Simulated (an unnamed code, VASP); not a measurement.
## B3H7N (P2_1/c): VASP beside the unnamed code

Aim: how closely do two programs agree when they are given the same cell, functional and k mesh? The cell is taken from a series of runs on this material, whose earlier steps may have relaxed, scaled, displaced or heated it; both programs get it as it stands.

Calculated with the unnamed code; plane waves, with VASP 6.6.1 beside it; PBEsol.

## 1. The starting structure

The cell holds 132 atoms: 36 B, 84 H and 12 N. Its edges and angles: a = 9.997 Å, b = 14.472 Å, c = 10.935 Å, α = 90.0°, β = 120.6°, γ = 90.0°. It derives from B3H7N (P2_1/c), repeated 1×3×1. As first built, before any earlier steps moved the atoms or strained the cell (in the runner's words): B3H7N, space group P2_1/c, measured structure (Crystallography Open Database), 1 x 3 x 1 conventional cells; every coordinate displaced by a Gaussian of 0.03 A; bonds to H set to neutron lengths (C-H 1.089, N-H 1.015, O-H 0.983, B-H 1.19 A) where the measured ones are shorter.

## 2. VASP: single point, PBEsol

A single point takes one fixed geometry, so differences don't come from the geometry; what else differs is listed under the comparison.

Lines of VASP's logs that name or quote its potential files are left out.

INCAR reads:

```
SYSTEM = B3H7N
PREC = Accurate
ENCUT = 520
EDIFF = 1E-06
NELM = 120
ISMEAR = -1
SIGMA = 0.05
LREAL = Auto
ALGO = Normal
GGA = PS
NBANDS = 218
LORBIT = 11
LWAVE = .FALSE.
LCHARG = .FALSE.
ISIF = 2
LASPH = .TRUE.
GGA_COMPAT = .FALSE.
```

POSCAR reads:

```
B3H7N
1.0
    9.9970000000      0.0000000000      0.0000000000
    0.0000000000     14.4720000000      0.0000000000
   -5.5689200000      0.0000000000      9.4102400000
B H N
36 84 12
Direct
    0.1285600000      0.2278000000      0.9415400000
    0.8654100000      0.0621200000      0.5658700000
    0.8757700000      0.1044100000      0.0618900000
    0.1287100000      0.2685100000      0.4367300000
    0.3094200000      0.1772100000      0.0612300000
    0.6904700000      0.0130000000      0.4381000000
    0.6973400000      0.1522800000      0.9392700000
    0.3063600000      0.3179600000      0.5693000000
    0.2847400000      0.2291100000      0.8963300000
    0.7095800000      0.0572000000      0.5972100000
    0.7142700000      0.1038800000      0.1036500000
    0.2885600000      0.2724200000      0.4027000000
    0.1283800000      0.5598000000      0.9403900000
    0.8719200000      0.3956700000      0.5602600000
    0.8737400000      0.4412800000      0.0628600000
    0.1364300000      0.6051400000      0.4409900000
    0.3112600000      0.5139000000      0.0628700000
    0.6888000000      0.3464900000      0.4350300000
    0.6893700000      0.4826400000      0.9318800000
    0.3083300000      0.6527300000      0.5674500000
    0.2886800000      0.5609300000      0.9015700000
    0.7143100000      0.3926000000      0.5999100000
    0.7131600000      0.4393400000      0.1044900000
    0.2877500000      0.6090000000      0.4015300000
    0.1273000000      0.8964100000      0.9345800000
    0.8753700000      0.7309200000      0.5687300000
    0.8730000000      0.7709700000      0.0609200000
    0.1308200000      0.9379100000      0.4370100000
    0.3081500000      0.8458700000      0.0647200000
    0.6879100000      0.6793900000      0.4336800000
[... 96 atom lines left out ...]
    0.7267100000      0.5181900000      0.1983400000
    0.2750000000      0.3579700000      0.2974100000
    0.2806500000      0.8149700000      0.7987000000
    0.7149200000      0.9771600000      0.7000800000
    0.7237600000      0.8537000000      0.2014500000
    0.2806200000      0.6885000000      0.2980200000
```

KPOINTS reads:

```
Automatic mesh
0
Gamma
2 1 2
0 0 0
```

PAW data sets: B, H and N (PBE family, release 64).

On the command line:

```console
$ export OMP_NUM_THREADS=3
$ mpirun -np 1 vasp_std
```

Numbers of over 12 decimals in the logs are rounded to 6 here.

Log:

```text
[banner, memory and clock lines left out]
running    1 mpi-ranks, on    1 nodes
[...]
Offloading initialized ...    1 GPUs detected
[...]
|                                                                             |
|               ----> ADVICE to this user running VASP <----                  |
|                                                                             |
|     You enforced a specific xc type in the INCAR file but a different       |
|     [... a line on the potential file left out ...]
|     I HOPE YOU KNOW WHAT YOU ARE DOING!                                     |
|                                                                             |

 LDA part: xc-table for (Slater+PW92), standard interpolation
 POSCAR, INCAR and KPOINTS ok, starting setup
[...]
entering main loop
       N       E                     dE             d eps       ncg     rms          rms(c)
DAV:   1     0.742910353658E+03    0.74291E+03   -0.10100E+05  1744   0.960E+02
DAV:   2    -0.510552586824E+03   -0.12535E+04   -0.11934E+04  2174   0.196E+02
DAV:   3    -0.617885651813E+03   -0.10733E+03   -0.10421E+03  2160   0.550E+01
DAV:   4    -0.620084855418E+03   -0.21992E+01   -0.21786E+01  2136   0.806E+00
[...]
DAV:  32    -0.559945178984E+03   -0.31256E-05   -0.52224E-05  1904   0.830E-03    0.330E-02
DAV:  33    -0.559945181368E+03   -0.23841E-05   -0.11204E-05  2088   0.495E-03    0.154E-02
DAV:  34    -0.559945182001E+03   -0.63288E-06   -0.27311E-06  1328   0.251E-03
   1 F= -.55994518E+03 E0= -.55961464E+03  d E =-.661077E+00
```

Parts of OUTCAR (step 2):

```text
  FREE ENERGIE OF THE ION-ELECTRON SYSTEM (eV)
  ---------------------------------------------------
  free  energy   TOTEN  =      -559.9451820007 eV

  energy  without entropy=     -559.2841052822  energy(sigma->0) =     -559.61464364
```

The k-mesh is coarse for a metal.

The run ends at a pressure of -0.71 GPa, with forces up to 7.4 eV/Å.

(Part 1 of 2 ends here.)

[Lines on the potential files, build, host, timing and source positions are cut from VASP's logs without a mark.]

[Logs are printed without paths, hosts, clocks, repeated set-up lines and the standing remarks that a program may print on its own settings, such as how far it seeks lower states.]

[Hosts, paths, dates, database ids (printed as entryN), source tags and the programs' standing remarks are cut or masked in the printed files.]

[VASP runs that did not converge can be left out without a line of their own.]
